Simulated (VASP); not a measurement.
# CdSe (Cadmoselite): structure and properties in VASP, part 4 of 7

Aim: relax CdSe (Cadmoselite) with PBE + D3(BJ), compute its properties on that cell and hold them against experiment. The start is a cell from a database of measured crystal structures.

VASP 6.6.1, plane waves and PAW; the level of theory is named at each step.

So far, gap on the k-mesh (eV): step 2 (full relaxation (PBE + D3(BJ))) 0.631; step 3 (second relaxation) 0.629; step 4 (single point with fields (PBE + D3(BJ))) 0.629; step 6 (density of states (PBE + D3(BJ))) 0.631. The relaxed cell has a = 4.320, c = 7.059 Å (conventional setting).

## Step 7: Vibrations at Γ (PBE + D3(BJ))

Level of this step: PBE with D3(BJ); plane waves and PAW (Cd, Se) (VASP).

Zone-centre modes test whether the atoms sit at a minimum within this cell. IBRION = 6 takes the force constants from differences of forces between displaced cells, so the forces must be tight.

Input file INCAR:

```
SYSTEM = CdSe
PREC = Accurate
ENCUT = 400
EDIFF = 1E-08
NELM = 100
ISMEAR = 0
SIGMA = 0.05
LREAL = .FALSE.
ALGO = Normal
GGA = PE
IVDW = 12
NBANDS = 24
LORBIT = 11
LWAVE = .FALSE.
LCHARG = .FALSE.
KPAR = 4
IBRION = 6
NFREE = 2
POTIM = 0.015
ISIF = 2
NSW = 1
```

Input file POSCAR:

```
CdSe
1.0
    4.3200884141      0.0000000000      0.0000000000
   -2.1600442071      3.7413063133      0.0000000000
    0.0000000000      0.0000000000      7.0588829386
Cd Se
2 2
Direct
    0.3333333333      0.6666666667      0.0007183513
    0.6666666667      0.3333333333      0.5007183513
    0.3333333333      0.6666666667      0.3760716487
    0.6666666667      0.3333333333      0.8760716487
```

Input file KPOINTS:

```
Automatic mesh
0
Gamma
6 6 3
0 0 0
```

The projector-augmented-wave data sets are Cd and Se (PBE family, release 64).

On the command line:

```bash
mpirun -np 4 vasp_std
```

Log:

```text
[... set-up lines as in an earlier step ...]
 entering main loop
       N       E                     dE             d eps       ncg     rms          rms(c)
[... 1 cycle as in an earlier step ...]
DAV:   2    -0.222940170979E+01   -0.20893E+03   -0.20479E+03   776   0.298E+02
DAV:   3    -0.116418243254E+02   -0.94124E+01   -0.93886E+01   800   0.659E+01
DAV:   4    -0.117024689099E+02   -0.60645E-01   -0.60630E-01   768   0.507E+00
[... 1 cycle as in an earlier step ...]
DAV:   6    -0.109776793720E+02    0.72526E+00   -0.14706E+00   824   0.117E+01    0.679E+00
[... 1 cycle as in an earlier step ...]
DAV:   8    -0.109417954073E+02    0.17887E-02   -0.59580E-02   728   0.253E+00    0.374E-01
DAV:   9    -0.109418184710E+02   -0.23064E-04   -0.80300E-03   776   0.107E+00    0.108E-01
DAV:  10    -0.109419701792E+02   -0.15171E-03   -0.91132E-04   760   0.337E-01    0.731E-02
DAV:  11    -0.109420648115E+02   -0.94632E-04   -0.21315E-04   728   0.890E-02    0.205E-02
DAV:  12    -0.109420563179E+02    0.84936E-05   -0.66070E-05   872   0.861E-02    0.913E-03
DAV:  13    -0.109420579946E+02   -0.16766E-05   -0.12443E-05   728   0.316E-02    0.517E-03
DAV:  14    -0.109420581205E+02   -0.12589E-06   -0.89529E-07   816   0.497E-03    0.316E-03
DAV:  15    -0.109420582956E+02   -0.17517E-06   -0.15712E-07   720   0.358E-03    0.143E-03
DAV:  16    -0.109420583745E+02   -0.78885E-07   -0.17445E-08   720   0.863E-04    0.390E-04
DAV:  17    -0.109420583905E+02   -0.16008E-07   -0.29064E-09   408   0.248E-04    0.230E-04
DAV:  18    -0.109420583838E+02    0.67162E-08   -0.45750E-10   400   0.126E-04
   1 F= -.12196721E+02 E0= -.12196721E+02  d E =-.230795E-12
 Found     4 degrees of freedom:
 Finite differences POTIM= 0.01500 DOF=   4
 bond charge predicted
       N       E                     dE             d eps       ncg     rms          rms(c)
DAV:   1    -0.109406380552E+02    0.14203E-02   -0.22711E+00  2688   0.869E+00    0.134E-01
DAV:   2    -0.109415218628E+02   -0.88381E-03   -0.99260E-03  3536   0.647E-01    0.592E-02
DAV:   3    -0.109415148229E+02    0.70399E-05   -0.85002E-05  3008   0.607E-02    0.403E-02
DAV:   4    -0.109415108475E+02    0.39754E-05   -0.29396E-05  3352   0.304E-02    0.608E-03
DAV:   5    -0.109415112221E+02   -0.37464E-06   -0.97925E-07  2952   0.599E-03    0.278E-03
DAV:   6    -0.109415111632E+02    0.58921E-07   -0.33436E-07  3296   0.321E-03    0.854E-04
DAV:   7    -0.109415111873E+02   -0.24091E-07   -0.51813E-08  3088   0.128E-03    0.214E-04
DAV:   8    -0.109415111893E+02   -0.20136E-08   -0.51179E-09  1904   0.422E-04
   2 F= -.12196175E+02 E0= -.12196175E+02  d E =-.526622E-13
[...]
3 F= -.12196175E+02 E0= -.12196175E+02  d E =-.526729E-13
[...]
4 F= -.12196060E+02 E0= -.12196060E+02  d E =-.480652E-12
[...]
5 F= -.12196001E+02 E0= -.12196001E+02  d E =-.169491E-12
[...]
6 F= -.12196114E+02 E0= -.12196114E+02  d E =-.220519E-12
[...]
7 F= -.12196114E+02 E0= -.12196114E+02  d E =-.220535E-12
[...]
8 F= -.12195902E+02 E0= -.12195902E+02  d E =-.152269E-12
 Finite differences progress:
  Degree of freedom:   4/  4
  Displacement:        1/  2
  Total:               7/  8
 bond charge predicted
       N       E                     dE             d eps       ncg     rms          rms(c)
DAV:   1    -0.109396381339E+02    0.16319E-02   -0.69327E-01   872   0.316E+00    0.295E-01
DAV:   2    -0.109413295934E+02   -0.16915E-02   -0.19431E-02  1016   0.682E-01    0.118E-01
DAV:   3    -0.109412698680E+02    0.59725E-04   -0.18795E-04   864   0.897E-02    0.682E-02
DAV:   4    -0.109412657932E+02    0.40748E-05   -0.71147E-05  1016   0.493E-02    0.160E-02
DAV:   5    -0.109412657310E+02    0.62193E-07   -0.96721E-06   832   0.176E-02    0.516E-03
DAV:   6    -0.109412657592E+02   -0.28153E-07   -0.58478E-07  1024   0.506E-03    0.225E-03
DAV:   7    -0.109412657713E+02   -0.12091E-07   -0.53461E-08   976   0.224E-03    0.769E-04
DAV:   8    -0.109412657791E+02   -0.78685E-08   -0.30435E-08  1016   0.129E-03
   9 F= -.12195966E+02 E0= -.12195966E+02  d E =-.430526E-12
 Finite differences progress:
  Degree of freedom:   4/  4
  Displacement:        2/  2
  Total:               8/  8
```

Elapsed: 1.7 min, on 4 MPI ranks of AMD EPYC 7R43, shared host; peak memory 1.2 GiB; 6.7 min of CPU time.

From OUTCAR (step 7):

```text
   NELECT =      36.0000    total number of electrons

 Edisp (eV)   -1.25463

 E-fermi :   1.0731

 k-point     1 :       0.0000    0.0000    0.0000
  band No.  band energies     occupation
    ...
     14       0.0946      2.00000
     15       0.0946      2.00000
     16       0.7849      2.00000
     17       0.8444      2.00000
     18       0.8444      2.00000
     19       1.4700      0.00000
     20       3.0494      0.00000
     21       6.7005      0.00000
     22       6.7005      0.00000
     23       6.9695      0.00000
    ...

 Edisp (eV)   -1.25470

  Total      -0.05795    -0.05795     0.12119     0.00000    -0.00000    -0.00000
  in kB      -0.81382    -0.81382     1.70180     0.00000    -0.00000    -0.00000
  external pressure =        0.02 kB  Pullay stress =        0.00 kB

 POSITION                                       TOTAL-FORCE (eV/Angst)
 -----------------------------------------------------------------------------------
     -0.00000      2.49420      0.00507        -0.000000      0.000000     -0.054618
      2.16004      1.24710      3.53451         0.000000     -0.000000     -0.013865
     -0.00000      2.49420      2.63965        -0.000000      0.000000      0.104665
      2.16004      1.24710      6.18409        -0.000000      0.000000     -0.036181
 -----------------------------------------------------------------------------------
    total drift:                               -0.000000     -0.000000     -0.000713

  FREE ENERGIE OF THE ION-ELECTRON SYSTEM (eV)
  ---------------------------------------------------
  free  energy   TOTEN  =       -12.1959662530 eV

  energy  without entropy=      -12.1959662530  energy(sigma->0) =      -12.19596625

 Eigenvectors and eigenvalues of the dynamical matrix
 ----------------------------------------------------

   1 f  =    5.614900 THz    35.279455 2PiTHz  187.292893 cm-1    23.221349 meV
             X         Y         Z           dx          dy          dz
     -0.000000  2.494204  0.005071    -0.000000    0.000000   -0.286313
      2.160044  1.247102  3.534512     0.000000   -0.000000    0.286313
     -0.000000  2.494204  2.654646    -0.000000    0.000000    0.646548
      2.160044  1.247102  6.184087     0.000000   -0.000000   -0.646548

   2 f  =    5.239871 THz    32.923078 2PiTHz  174.783271 cm-1    21.670354 meV
             X         Y         Z           dx          dy          dz
     -0.000000  2.494204  0.005071    -0.101395    0.408711   -0.000000
      2.160044  1.247102  3.534512     0.101395   -0.408711   -0.000000
     -0.000000  2.494204  2.654646    -0.136777    0.551332    0.000000
      2.160044  1.247102  6.184087     0.136777   -0.551332    0.000000

   3 f  =    5.239871 THz    32.923078 2PiTHz  174.783271 cm-1    21.670354 meV
             X         Y         Z           dx          dy          dz
     -0.000000  2.494204  0.005071    -0.408711   -0.101395   -0.000000
      2.160044  1.247102  3.534512     0.408711    0.101395   -0.000000
     -0.000000  2.494204  2.654646    -0.551332   -0.136777    0.000000
      2.160044  1.247102  6.184087     0.551332    0.136777    0.000000

   4 f  =    5.126495 THz    32.210719 2PiTHz  171.001473 cm-1    21.201471 meV
             X         Y         Z           dx          dy          dz
     -0.000000  2.494204  0.005071     0.109387   -0.440929    0.000000
      2.160044  1.247102  3.534512     0.109387   -0.440929    0.000000
     -0.000000  2.494204  2.654646    -0.130472    0.525921   -0.000000
      2.160044  1.247102  6.184087    -0.130472    0.525921   -0.000000

   5 f  =    5.126495 THz    32.210719 2PiTHz  171.001473 cm-1    21.201471 meV
             X         Y         Z           dx          dy          dz
     -0.000000  2.494204  0.005071     0.440929    0.109387    0.000000
      2.160044  1.247102  3.534512     0.440929    0.109387    0.000000
     -0.000000  2.494204  2.654646    -0.525921   -0.130472   -0.000000
      2.160044  1.247102  6.184087    -0.525921   -0.130472   -0.000000

   6 f  =    5.015206 THz    31.511470 2PiTHz  167.289273 cm-1    20.741217 meV
             X         Y         Z           dx          dy          dz
     -0.000000  2.494204  0.005071    -0.000000    0.000000    0.454364
      2.160044  1.247102  3.534512    -0.000000    0.000000    0.454364
     -0.000000  2.494204  2.654646     0.000000   -0.000000   -0.541805
      2.160044  1.247102  6.184087     0.000000   -0.000000   -0.541805

   7 f  =    3.650549 THz    22.937078 2PiTHz  121.769216 cm-1    15.097452 meV
             X         Y         Z           dx          dy          dz
     -0.000000  2.494204  0.005071    -0.000000    0.000000   -0.646548
      2.160044  1.247102  3.534512    -0.000000    0.000000    0.646548
     -0.000000  2.494204  2.654646    -0.000000    0.000000   -0.286313
      2.160044  1.247102  6.184087     0.000000   -0.000000    0.286313

   8 f  =    0.875077 THz     5.498269 2PiTHz   29.189416 cm-1     3.619025 meV
             X         Y         Z           dx          dy          dz
     -0.000000  2.494204  0.005071     0.136757   -0.551337    0.000000
      2.160044  1.247102  3.534512    -0.136757    0.551337    0.000000
     -0.000000  2.494204  2.654646    -0.101380    0.408714    0.000000
      2.160044  1.247102  6.184087     0.101380   -0.408714    0.000000

   9 f  =    0.875077 THz     5.498269 2PiTHz   29.189416 cm-1     3.619025 meV
             X         Y         Z           dx          dy          dz
     -0.000000  2.494204  0.005071    -0.551337   -0.136757    0.000000
      2.160044  1.247102  3.534512     0.551337    0.136757    0.000000
     -0.000000  2.494204  2.654646     0.408714    0.101380    0.000000
      2.160044  1.247102  6.184087    -0.408714   -0.101380    0.000000

  10 f/i=    0.000865 THz     0.005435 2PiTHz    0.028851 cm-1     0.003577 meV
             X         Y         Z           dx          dy          dz
     -0.000000  2.494204  0.005071     0.075264    0.536611   -0.000000
      2.160044  1.247102  3.534512     0.075264    0.536611   -0.000000
     -0.000000  2.494204  2.654646     0.063101    0.449891   -0.000000
      2.160044  1.247102  6.184087     0.063101    0.449891   -0.000000

  11 f/i=    0.000865 THz     0.005435 2PiTHz    0.028851 cm-1     0.003577 meV
             X         Y         Z           dx          dy          dz
     -0.000000  2.494204  0.005071    -0.536611    0.075264    0.000000
      2.160044  1.247102  3.534512    -0.536611    0.075264    0.000000
     -0.000000  2.494204  2.654646    -0.449891    0.063101    0.000000
      2.160044  1.247102  6.184087    -0.449891    0.063101    0.000000

  12 f/i=    0.001489 THz     0.009358 2PiTHz    0.049678 cm-1     0.006159 meV
             X         Y         Z           dx          dy          dz
     -0.000000  2.494204  0.005071     0.000000    0.000000    0.541805
      2.160044  1.247102  3.534512     0.000000    0.000000    0.541805
     -0.000000  2.494204  2.654646     0.000000    0.000000    0.454364
      2.160044  1.247102  6.184087     0.000000    0.000000    0.454364

 ELASTIC MODULI CONTR FROM IONIC RELAXATION (kBar)
 Direction    XX          YY          ZZ          XY          YZ          ZX
 --------------------------------------------------------------------------------
 XX        -315.5771    131.3017    175.6571      0.0000     -0.0000     -0.0000
 YY         131.3017   -315.5771    175.6571      0.0000      0.0000      0.0000
 ZZ         175.6571    175.6571   -334.8839     -0.0000     -0.0000     -0.0000
 XY           0.0000      0.0000     -0.0000   -223.4394     -0.0000      0.0000
 YZ          -0.0000     -0.0000     -0.0000     -0.0000    -91.3507      0.0000
 ZX          -0.0000      0.0000     -0.0000     -0.0000      0.0000    -91.3506
 --------------------------------------------------------------------------------

[... 10 parts as in an earlier step ...]

[... 7 further parts left out ...]
```

CONTCAR:

```
CdSe
   1.00000000000000
     4.3200884140999998    0.0000000000000000    0.0000000000000000
    -2.1600442070999999    3.7413063133000000    0.0000000000000000
     0.0000000000000000    0.0000000000000000    7.0588829386000000
  Cd              Se
     2     2
Direct
     0.3333333332999970    0.6666666667000030    0.0007183513000015
     0.6666666667000030    0.3333333332999970    0.5007183513000015
     0.3333333332999971    0.6666666667000031    0.3739466665844888
     0.6666666667000030    0.3333333332999970    0.8760716486999982
```

The last energy, forces, stress and levels in OUTCAR belong to the last displaced cell, not to the cell of POSCAR.

This step gave:

* bands: 24
* irreducible k-points: 14
* pressure of the cell: 0.002655 GPa
* largest force of the cell: 0.002733 eV/Å

Transverse limit, no LO-TO splitting. The modes at Γ (shares of kinetic energy by element, %):

| mode | frequency (cm⁻¹) | symmetry | Cd % | Se % |
| --- | --- | --- | --- | --- |
| 1 | 0.0 | acoustic | 59 | 41 |
| 2 | 0.0 | acoustic | 59 | 41 |
| 3 | 0.0 | acoustic | 59 | 41 |
| 4 | 29.2 | E2 | 65 | 35 |
| 5 | 29.2 | E2 | 65 | 35 |
| 6 | 121.8 | B | 84 | 16 |
| 7 | 167.3 | A1 | 41 | 59 |
| 8 | 171.0 | E1 | 41 | 59 |
| 9 | 171.0 | E1 | 41 | 59 |
| 10 | 174.8 | E2 | 35 | 65 |
| 11 | 174.8 | E2 | 35 | 65 |
| 12 | 187.3 | B | 16 | 84 |

Displacements in mode 5 (29.2 cm⁻¹), the largest set to 1:
```
Cd1  0.25 -1.00  0.00
Cd2 -0.25  1.00  0.00
Se3 -0.22  0.88  0.00
Se4  0.22 -0.88  0.00
```

Displacements in mode 9 (171.0 cm⁻¹), the largest set to 1:
```
Cd1  0.17 -0.70  0.00
Cd2  0.17 -0.70  0.00
Se3 -0.25  1.00  0.00
Se4 -0.25  1.00  0.00
```

The three acoustic modes come out at zero, and all others are real. By the characters of their eigenvectors the optical modes sort into (cm⁻¹) Raman active: E2 29, A1 167, E1 171, E2 175; infrared active: A1 167, E1 171; silent: B 122, B 187. B labels carry no number here, since it depends on the setting of the axes.

(Part 4 of 7 ends here.)

[Lines on the potential files, build, host, timing and source positions are cut from VASP's logs without a mark.]

[Logs are printed without paths, hosts, clocks, repeated set-up lines and the standing remarks that a program may print on its own settings, such as how far it seeks lower states.]

[Hosts, paths, dates, database ids (printed as entryN), source tags and the programs' standing remarks are cut or masked in the printed files.]

[A measured line is paired with the nearest computed mode of its activity, which favours agreement.]

[In band tables of VASP the shares of atoms and orbitals are scaled to a sum of 1 inside the atoms' spheres.]
